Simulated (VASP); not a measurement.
# Ba2CoWO6: magnetic orders, part 2 of 3

Aim: compare collinear orders of Ba2CoWO6. The start is a cell from a database of measured crystal structures.

VASP 6.6.1, plane waves and PAW; the level of theory is named at each step.

So far, largest spin moment in the PAW sphere (μB): step 2 (magnetic order, 10 atoms, start order ferro) 2.69.

## 3. Magnetic order, 20 atoms, start order antiferro q=(0,1/2,1/2)

This step: PBE, DFT+U (Co d 3.5 eV), spin-polarised, from moments of both signs; plane waves and PAW (Ba_sv, Co, W, O) (VASP 6.6.1).

System of this step: Ba2CoWO6. It takes space group Fm-3m (No. 225, cubic). The conventional cell has a = 8.108 Å, b = 8.108 Å, c = 8.108 Å, α = 90.00°, β = 90.00°, γ = 90.00°. Ba has 12 O at 2.87 Å nearest. Nearest to Co lie 6 O at 2.13 Å. Nearest to W lie 6 O at 1.93 Å. Nearest to O lie 1 W at 1.93 Å and 1 Co at 2.13 Å and 4 Ba at 2.87 Å. Nearest to O lie 1 W at 1.93 Å and 1 Co at 2.13 Å and 4 Ba at 2.87 Å. Farther neighbours and most contacts between anions are not listed.

The input, INCAR:

```
SYSTEM = Ba2CoWO6
PREC = Normal
ENCUT = 480
EDIFF = 1E-06
NELM = 150
ISMEAR = -1
SIGMA = 0.05
LREAL = Auto
ALGO = Normal
GGA = PE
NBANDS = 86
ISPIN = 2
MAGMOM = 0 0 0 0 3 -3 0 0 0 0 0 0 0 0 0 0 0 0 0 0
LDAU = .TRUE.
LDAUTYPE = 2
LDAUL = -1 2 -1 -1
LDAUU = 0 3.5 0 0
LDAUJ = 0 0 0 0
LDAUPRINT = 1
LASPH = .TRUE.
LMAXMIX = 4
LORBIT = 11
LWAVE = .FALSE.
LCHARG = .TRUE.
KPAR = 4
AMIX = 0.2
BMIX = 1E-04
AMIX_MAG = 0.8
BMIX_MAG = 1E-04
```

The input, POSCAR:

```
Ba2CoWO6
1.0
    0.0000000000      4.0539950000      4.0539950000
    8.1079900000      0.0000000000      8.1079900000
    8.1079900000      4.0539950000      4.0539950000
Ba Co W O
4 2 2 12
Direct
    0.2500000000      0.0000000000      0.2500000000
    0.2500000000      0.5000000000      0.2500000000
    0.7500000000      0.0000000000      0.7500000000
    0.7500000000      0.5000000000      0.7500000000
    0.0000000000      0.0000000000      0.0000000000
    0.0000000000      0.5000000000      0.0000000000
    0.5000000000      0.0000000000      0.5000000000
    0.5000000000      0.5000000000      0.5000000000
    0.7375000000      0.0000000000      0.2625000000
    0.7375000000      0.5000000000      0.2625000000
    0.2625000000      0.2375000000      0.2625000000
    0.2625000000      0.7375000000      0.2625000000
    0.2625000000      0.0000000000      0.7375000000
    0.2625000000      0.5000000000      0.7375000000
    0.7375000000      0.7625000000      0.7375000000
    0.7375000000      0.2625000000      0.7375000000
    0.2625000000      0.7625000000      0.7375000000
    0.2625000000      0.2625000000      0.7375000000
    0.7375000000      0.2375000000      0.2625000000
    0.7375000000      0.7375000000      0.2625000000
```

The input, KPOINTS:

```
Automatic mesh
0
Gamma
6 3 6
0 0 0
```

The projector-augmented-wave data sets are Ba_sv, Co, W and O (PBE family, release 64).

Started as:

```sh
$ mpirun -np 4 vasp_std
```

Output:

```text
[banner, memory and clock lines left out]
running    4 mpi-ranks, on    1 nodes
 distrk:  each k-point on    1 cores,    4 groups
 distr:  one band on    1 cores,    1 groups

 POSCAR found type information on POSCAR BaCoW O
 POSCAR found :  4 types and      20 ions
 LDA part: xc-table for (Slater+PW92), standard interpolation
 POSCAR, INCAR and KPOINTS ok, starting setup
 FFT: planning ... GRIDC
 FFT: planning ... GRID_SOFT
 FFT: planning ... GRID
 WAVECAR not read
 entering main loop
       N       E                     dE             d eps       ncg     rms          rms(c)
DAV:   1     0.141583163346E+04    0.14158E+04   -0.65125E+04  6880   0.155E+03
DAV:   2     0.348627386703E+02   -0.13810E+04   -0.12861E+04  7498   0.419E+02
DAV:   3    -0.169120463738E+03   -0.20398E+03   -0.19888E+03  8262   0.176E+02
DAV:   4    -0.180150794035E+03   -0.11030E+02   -0.10827E+02  9560   0.413E+01
DAV:   5    -0.180740795876E+03   -0.59000E+00   -0.58183E+00 10832   0.867E+00    0.843E+01
DAV:   6    -0.152084371113E+03    0.28656E+02   -0.87491E+01  9928   0.497E+01    0.615E+01
DAV:   7    -0.149523959721E+03    0.25604E+01   -0.30133E+01  9784   0.298E+01    0.305E+01
DAV:   8    -0.150046129635E+03   -0.52217E+00   -0.30567E+00  9344   0.838E+00    0.199E+01
DAV:   9    -0.150030776267E+03    0.15353E-01   -0.10009E+00  9328   0.650E+00    0.295E+00
DAV:  10    -0.150133673303E+03   -0.10290E+00   -0.26823E-01  9400   0.359E+00    0.883E-01
DAV:  11    -0.150125796880E+03    0.78764E-02   -0.45773E-02  8592   0.929E-01    0.527E-01
DAV:  12    -0.150127599370E+03   -0.18025E-02   -0.15262E-02  8208   0.828E-01    0.357E-01
DAV:  13    -0.150129091005E+03   -0.14916E-02   -0.24265E-03  9360   0.226E-01    0.152E-01
DAV:  14    -0.150129431489E+03   -0.34048E-03   -0.51633E-04  8784   0.105E-01    0.103E-01
DAV:  15    -0.150129565307E+03   -0.13382E-03   -0.13218E-04  9088   0.617E-02    0.553E-02
DAV:  16    -0.150129565942E+03   -0.63453E-06   -0.44571E-05  8720   0.373E-02    0.366E-02
DAV:  17    -0.150129567909E+03   -0.19676E-05   -0.21290E-05  8816   0.242E-02    0.848E-03
DAV:  18    -0.150129567951E+03   -0.41580E-07   -0.26682E-06  6136   0.922E-03
   1 F= -.15012957E+03 E0= -.15012957E+03  d E =-.272841E-07  mag=     0.0000
```

Wall time 3.4 min (4 MPI ranks of Intel Xeon 6975P-C (Granite Rapids), shared host); peak memory 3.1 GiB.

OUTCAR, selected parts (step 3):

```text
  LATTYP: Found a simple tetragonal cell.
 ALAT       =     5.7332147108
 C/A-ratio  =     1.4142135624

 Subroutine GETGRP returns: Found 16 space group operations
 (whereof 16 operations were pure point group operations)

The static configuration has the point symmetry D_4h.

 Found     20 irreducible k-points:

   k-points           NKPTS =     20   k-points in BZ     NKDIM =     20   number of bands    NBANDS=     86

   dimension x,y,z NGX =    32 NGY =   64 NGZ =   54
   dimension x,y,z NGXF=    64 NGYF=  128 NGZF=  108

   ENCUT  =  480.0 eV  35.28 Ry    5.94 a.u.  10.24 20.48 17.74*2*pi/ulx,y,z

   NELECT =     142.0000    total number of electrons

atom =   5  type =  2  l = 2

 onsite density matrix

spin component  1

  0.9612  0.0000  0.0000  0.0000  0.0000
  0.0000  0.9679  0.0000 -0.0000 -0.0000
  0.0000  0.0000  1.0105  0.0000  0.0008
  0.0000 -0.0000  0.0000  0.9612  0.0000
  0.0000 -0.0000  0.0008  0.0000  1.0096

spin component  2

  0.9470  0.0000  0.0000  0.0000  0.0000
  0.0000  0.0466 -0.0000 -0.0000 -0.0000
  0.0000 -0.0000  0.1365  0.0000  0.0149
  0.0000 -0.0000  0.0000  0.9470  0.0000
  0.0000 -0.0000  0.0149  0.0000  0.1193

 occupancies and eigenvectors

  o =  0.0466  v =  0.0000  0.0000  0.0000  0.0000  0.0000  0.0000 -1.0000 -0.0000 -0.0000  0.0000      0.0000  0.0000  0.0000  0.0000  0.0000  0.0000  0.0000  0.0000  0.0000  0.0000
  o =  0.1107  v =  0.0000  0.0000  0.0000  0.0000  0.0000  0.0000  0.0000 -0.5000  0.0000  0.8660      0.0000  0.0000  0.0000  0.0000  0.0000  0.0000  0.0000  0.0000  0.0000  0.0000
  o =  0.1451  v =  0.0000  0.0000  0.0000  0.0000  0.0000  0.0000 -0.0000  0.8660  0.0000  0.5000      0.0000  0.0000  0.0000  0.0000  0.0000  0.0000  0.0000  0.0000  0.0000  0.0000
  o =  0.9470  v =  0.0000  0.0000  0.0000  0.0000  0.0000  0.0000 -0.0000  0.0000  1.0000  0.0000      0.0000  0.0000  0.0000  0.0000  0.0000  0.0000  0.0000  0.0000  0.0000  0.0000
  o =  0.9470  v =  0.0000  0.0000  0.0000  0.0000  0.0000  1.0000  0.0000  0.0000  0.0000  0.0000      0.0000  0.0000  0.0000  0.0000  0.0000  0.0000  0.0000  0.0000  0.0000  0.0000
  o =  0.9612  v =  0.0000 -0.0000  0.0000  1.0000 -0.0000  0.0000  0.0000  0.0000  0.0000  0.0000      0.0000  0.0000  0.0000  0.0000  0.0000  0.0000  0.0000  0.0000  0.0000  0.0000
  o =  0.9612  v =  1.0000  0.0000  0.0000  0.0000  0.0000  0.0000  0.0000  0.0000  0.0000  0.0000      0.0000  0.0000  0.0000  0.0000  0.0000  0.0000  0.0000  0.0000  0.0000  0.0000
  o =  0.9679  v =  0.0000 -1.0000  0.0000 -0.0000 -0.0000  0.0000  0.0000  0.0000  0.0000  0.0000      0.0000  0.0000  0.0000  0.0000  0.0000  0.0000  0.0000  0.0000  0.0000  0.0000
  o =  1.0091  v =  0.0000  0.0000  0.5000 -0.0000 -0.8660  0.0000  0.0000  0.0000  0.0000  0.0000      0.0000  0.0000  0.0000  0.0000  0.0000  0.0000  0.0000  0.0000  0.0000  0.0000
  o =  1.0110  v =  0.0000  0.0000  0.8660 -0.0000  0.5000  0.0000  0.0000  0.0000  0.0000  0.0000      0.0000  0.0000  0.0000  0.0000  0.0000  0.0000  0.0000  0.0000  0.0000  0.0000

atom =   6  type =  2  l = 2

 onsite density matrix

spin component  1

spin component  2

 occupancies and eigenvectors

  o =  0.0466  v =  0.0000 -1.0000 -0.0000 -0.0000  0.0000  0.0000  0.0000  0.0000  0.0000  0.0000      0.0000  0.0000  0.0000  0.0000  0.0000  0.0000  0.0000  0.0000  0.0000  0.0000
  o =  0.1107  v =  0.0000  0.0000 -0.5000  0.0000  0.8660  0.0000  0.0000  0.0000  0.0000  0.0000      0.0000  0.0000  0.0000  0.0000  0.0000  0.0000  0.0000  0.0000  0.0000  0.0000
  o =  0.1451  v =  0.0000 -0.0000  0.8660 -0.0000  0.5000  0.0000  0.0000  0.0000  0.0000  0.0000      0.0000  0.0000  0.0000  0.0000  0.0000  0.0000  0.0000  0.0000  0.0000  0.0000
  o =  0.9470  v =  1.0000  0.0000  0.0000  0.0000  0.0000  0.0000  0.0000  0.0000  0.0000  0.0000      0.0000  0.0000  0.0000  0.0000  0.0000  0.0000  0.0000  0.0000  0.0000  0.0000
  o =  0.9470  v =  0.0000 -0.0000  0.0000  1.0000  0.0000  0.0000  0.0000  0.0000  0.0000  0.0000      0.0000  0.0000  0.0000  0.0000  0.0000  0.0000  0.0000  0.0000  0.0000  0.0000
  o =  0.9612  v =  0.0000  0.0000  0.0000  0.0000  0.0000  0.0000 -0.0000 -0.0000  1.0000 -0.0000      0.0000  0.0000  0.0000  0.0000  0.0000  0.0000  0.0000  0.0000  0.0000  0.0000
  o =  0.9612  v =  0.0000  0.0000  0.0000  0.0000  0.0000  1.0000  0.0000  0.0000  0.0000  0.0000      0.0000  0.0000  0.0000  0.0000  0.0000  0.0000  0.0000  0.0000  0.0000  0.0000
  o =  0.9679  v =  0.0000  0.0000  0.0000  0.0000  0.0000  0.0000 -1.0000 -0.0000 -0.0000 -0.0000      0.0000  0.0000  0.0000  0.0000  0.0000  0.0000  0.0000  0.0000  0.0000  0.0000
  o =  1.0091  v =  0.0000  0.0000  0.0000  0.0000  0.0000  0.0000  0.0000  0.5000  0.0000 -0.8660      0.0000  0.0000  0.0000  0.0000  0.0000  0.0000  0.0000  0.0000  0.0000  0.0000
  o =  1.0110  v =  0.0000  0.0000  0.0000  0.0000  0.0000  0.0000 -0.0000  0.8660  0.0000  0.5000      0.0000  0.0000  0.0000  0.0000  0.0000  0.0000  0.0000  0.0000  0.0000  0.0000

 E-fermi :   4.3859

 spin component 1
 k-point     1 :       0.0000    0.0000    0.0000
  band No.  band energies     occupation
    ...
     67       2.9979      1.00000
     68       3.0765      1.00000
     69       3.0766      1.00000
     70       3.3147      1.00000
     71       3.3153      1.00000
     72       5.1440      0.00000
     73       6.2295      0.00000
     74       6.3103      0.00000
     75       6.6105      0.00000
     76       6.6105      0.00000
    ...

 k-point     2 :       0.1667    0.0000    0.0000
  band No.  band energies     occupation
    ...
     67       2.8959      1.00000
     68       2.9863      1.00000
     69       2.9919      1.00000
     70       3.2923      1.00000
     71       3.3282      1.00000
     72       5.3603      0.00000
     73       6.3017      0.00000
     74       6.4827      0.00000
     75       6.6076      0.00000
     76       6.6327      0.00000
    ...

 k-point     3 :       0.3333    0.0000    0.0000
  band No.  band energies     occupation
    ...
     67       2.8058      1.00000
     68       2.9950      1.00000
     69       3.1872      1.00000
     70       3.3496      1.00000
     71       3.3826      1.00000
     72       5.8088      0.00000
     73       6.4322      0.00000
     74       6.5816      0.00000
     75       6.6217      0.00000
     76       6.7099      0.00000
    ...

 k-point     4 :       0.5000    0.0000    0.0000
  band No.  band energies     occupation
    ...
     67       2.6771      1.00000
     68       3.1072      1.00000
     69       3.1551      1.00000
     70       3.3875      1.00000
     71       3.6071      1.00000
     72       6.1344      0.00000
     73       6.4873      0.00000
     74       6.5155      0.00000
     75       6.5801      0.00000
     76       6.5855      0.00000
    ...

  Total       12.0144604      8.5988595      8.5988595     -0.0000000     -0.0000000      0.0000000
  in kB       72.2279411     51.6942001     51.6942001     -0.0000000     -0.0000000      0.0000000
  external PRESSURE =      58.5387804 kB  Pullay stress =       0.0000000 kB

  energy-cutoff  :      480.00
  volume of cell :      266.51
      direct lattice vectors                 reciprocal lattice vectors
     0.000000000  4.053995000  4.053995000    -0.123335130  0.123335130  0.123335130
     8.107990000  0.000000000  8.107990000     0.000000000 -0.123335130  0.123335130
     8.107990000  4.053995000  4.053995000     0.123335130  0.123335130 -0.123335130

 POSITION                                       TOTAL-FORCE (eV/Angst)
 -----------------------------------------------------------------------------------
      2.02700      2.02700      2.02700        -0.000000     -0.000000      0.000000
      6.08099      2.02700      6.08099        -0.000000     -0.000000      0.000000
      6.08099      6.08099      6.08099        -0.000000      0.000000      0.000000
     10.13499      6.08099     10.13499        -0.000000      0.000000      0.000000
      0.00000      0.00000      0.00000        -0.000000      0.000000      0.000000
      4.05399      0.00000      4.05399        -0.000000     -0.000000      0.000000
      4.05399      4.05399      4.05399        -0.000000     -0.000000      0.000000
      8.10799      4.05399      8.10799        -0.000000      0.000000      0.000000
      2.12835      4.05399      4.05399        -0.275896      0.000000      0.000000
      6.18234      4.05399      8.10799        -0.275896      0.000000      0.000000
      4.05399      2.12835      4.05399         0.000000     -0.760921      0.000000
      8.10799      2.12835      8.10799         0.000000     -0.760921      0.000000
      5.97964      4.05399      4.05399         0.275896      0.000000      0.000000
     10.03364      4.05399      8.10799         0.275896      0.000000      0.000000
     12.16198      5.97964     12.16198        -0.000000      0.760921     -0.000000
      8.10799      5.97964      8.10799        -0.000000      0.760921     -0.000000
     12.16198      4.05399     10.23634        -0.000000      0.000000     -0.760921
      8.10799      4.05399      6.18234        -0.000000      0.000000     -0.760921
      4.05399      4.05399      5.97964         0.000000      0.000000      0.760921
      8.10799      4.05399     10.03364         0.000000      0.000000      0.760921
 -----------------------------------------------------------------------------------
    total drift:                                0.000000      0.000000      0.000000

  FREE ENERGIE OF THE ION-ELECTRON SYSTEM (eV)
  ---------------------------------------------------
  free  energy   TOTEN  =      -150.1295679507 eV

  energy  without entropy=     -150.1295679235  energy(sigma->0) =     -150.12956794

 total charge
# of ion       s       p       d       tot
------------------------------------------
    1        2.003   5.644   0.295   7.942
    2        2.003   5.644   0.295   7.942
    3        2.003   5.644   0.295   7.942
    4        2.003   5.644   0.295   7.942
    5        0.281   0.349   7.084   7.714
    6        0.281   0.349   7.084   7.714
    7        0.725   1.145   4.117   5.987
    8        0.725   1.145   4.117   5.987
    9        1.567   3.476   0.000   5.043
   10        1.567   3.476   0.000   5.043
   11        1.566   3.479   0.000   5.045
   12        1.566   3.479   0.000   5.045
   13        1.567   3.476   0.000   5.043
   14        1.567   3.476   0.000   5.043
   15        1.566   3.479   0.000   5.045
   16        1.566   3.479   0.000   5.045
   17        1.566   3.479   0.000   5.045
   18        1.566   3.479   0.000   5.045
   19        1.566   3.479   0.000   5.045
   20        1.566   3.479   0.000   5.045
--------------------------------------------------
tot         28.820  67.296  23.584 119.700

 magnetization (x)
# of ion       s       p       d       tot
------------------------------------------
    1        0.000   0.000   0.000   0.000
    2        0.000   0.000   0.000   0.000
    3        0.000   0.000   0.000   0.000
    4        0.000   0.000   0.000   0.000
    5        0.013   0.012   2.712   2.737
    6       -0.013  -0.012  -2.712  -2.737
    7       -0.003  -0.007  -0.013  -0.023
    8        0.003   0.007   0.013   0.023
    9        0.004   0.024   0.000   0.028
   10       -0.004  -0.024   0.000  -0.028
   11       -0.005  -0.039   0.000  -0.044
   12        0.005   0.039   0.000   0.044
   13        0.004   0.024   0.000   0.028
   14       -0.004  -0.024   0.000  -0.028
   15       -0.005  -0.039   0.000  -0.044
   16        0.005   0.039   0.000   0.044
   17       -0.005  -0.039   0.000  -0.044
   18        0.005   0.039   0.000   0.044
   19       -0.005  -0.039   0.000  -0.044
   20        0.005   0.039   0.000   0.044
--------------------------------------------------
tot          0.000   0.000  -0.000  -0.000

[... 6 further parts left out ...]
```

The magnetic state follows from one typed start and may not be the lowest. The gap is read on the k-mesh alone, so it is an upper bound where the band edges lie off the mesh.

Numbers from this step:

```
electrons                      : 142
free energy (TOTEN)            : -150.1296 eV
Fermi energy                   : 4.386 eV
metallic                       : no
gap on the k-mesh              : 1.534 eV
least direct gap on the k-mesh : 1.783 eV
```

Spin moment in the PAW sphere by atom:

```
atom  spin moment in the PAW sphere (μB)
 Ba1                                0.00
 Ba2                                0.00
 Ba3                                0.00
 Ba4                                0.00
 Co5                                2.74
 Co6                               -2.74
  W7                               -0.02
  W8                                0.02
  O9                                0.03
 O10                               -0.03
 O11                               -0.04
 O12                                0.04
 O13                                0.03
 O14                               -0.03
 O15                               -0.04
 O16                                0.04
 O17                               -0.04
 O18                                0.04
 O19                               -0.04
 O20                                0.04
```

Force by atom:

```
atom  x (eV/Å)  y (eV/Å)  z (eV/Å)   size
 Ba1     0.000     0.000     0.000  0.000
 Ba2     0.000     0.000     0.000  0.000
 Ba3     0.000     0.000     0.000  0.000
 Ba4     0.000     0.000     0.000  0.000
 Co5     0.000     0.000     0.000  0.000
 Co6     0.000     0.000     0.000  0.000
  W7     0.000     0.000     0.000  0.000
  W8     0.000     0.000     0.000  0.000
  O9    -0.276     0.000     0.000  0.276
 O10    -0.276     0.000     0.000  0.276
 O11     0.000    -0.761     0.000  0.761
 O12     0.000    -0.761     0.000  0.761
 O13     0.276     0.000     0.000  0.276
 O14     0.276     0.000     0.000  0.276
 O15     0.000     0.761     0.000  0.761
 O16     0.000     0.761     0.000  0.761
 O17     0.000     0.000    -0.761  0.761
 O18     0.000     0.000    -0.761  0.761
 O19     0.000     0.000     0.761  0.761
 O20     0.000     0.000     0.761  0.761
```

Spin density in the ac plane of the conventional cell at fractional y = 0.000, with atoms of Co and W and O within 0.2 Å of it.

Values in e/Å³, 12 rows by 16 columns, each cell a mean:
```
 1.8  0.3  0.0  0.0  0.0  0.0  0.0  0.0  0.0  0.0  0.0  0.0  0.0  0.0  0.1  1.2
 0.1  0.0  0.0  0.0  0.0  0.0  0.0  0.0  0.0  0.0  0.0  0.0  0.0  0.0  0.0  0.0
 0.1  0.0  0.0  0.0  0.0  0.0  0.0  0.0 -0.1  0.0  0.0  0.0  0.0  0.0  0.0  0.0
 0.0  0.0  0.0  0.0  0.0  0.0  0.0  0.0  0.0  0.0  0.0  0.0  0.0  0.0  0.0  0.0
 0.0  0.0  0.0  0.0  0.0  0.0  0.0 -0.1 -0.2  0.0  0.0  0.0  0.0  0.0  0.0  0.0
 0.0  0.0  0.0  0.0 -0.1  0.0 -0.2 -1.8 -2.5 -0.5  0.0  0.0  0.0  0.0  0.0  0.0
 0.0  0.0  0.0  0.0  0.0  0.0 -0.1 -1.2 -1.8 -0.3  0.0  0.0  0.0  0.0  0.0  0.0
 0.0  0.0  0.0  0.0  0.0  0.0  0.0  0.0 -0.1  0.0  0.0  0.0  0.0  0.0  0.0  0.0
 0.1  0.0  0.0  0.0  0.0  0.0  0.0  0.0 -0.1  0.0  0.0  0.0  0.0  0.0  0.0  0.0
 0.0  0.0  0.0  0.0  0.0  0.0  0.0  0.0  0.0  0.0  0.0  0.0  0.0  0.0  0.0  0.0
 0.2  0.0  0.0  0.0  0.0  0.0  0.0  0.0  0.0  0.0  0.0  0.0  0.0  0.0  0.0  0.1
 2.5  0.5  0.0  0.0  0.0  0.0  0.0  0.0  0.0  0.0  0.0  0.0  0.1  0.0  0.2  1.8
```
Columns run along a (8.1 Å), rows up along c (8.1 Å), edges of the conventional cell, whose origin can differ from the input's. Atoms in or near the plane, at fractional coordinates: Co at (0.00, 0.00), Co at (0.50, 0.50), W at (0.50, 0.00), W at (0.00, 0.50), O at (0.26, 0.00), O at (0.76, 0.50), O at (0.74, 0.00), O at (0.24, 0.50), O at (0.50, 0.76), O at (0.00, 0.26), O at (0.50, 0.24), O at (0.00, 0.74).

[end of part 2 of 3]

[Lines on the potential files, build, host, timing and source positions are cut from VASP's logs without a mark.]

[Logs are printed without paths, hosts, clocks, repeated set-up lines and the standing remarks that a program may print on its own settings, such as how far it seeks lower states.]

[Hosts, paths, dates, database ids (printed as entryN), source tags and the programs' standing remarks are cut or masked in the printed files.]

[Runs that stopped without an error message from VASP are left out.]

[In band tables of VASP the shares of atoms and orbitals are scaled to a sum of 1 inside the atoms' spheres.]
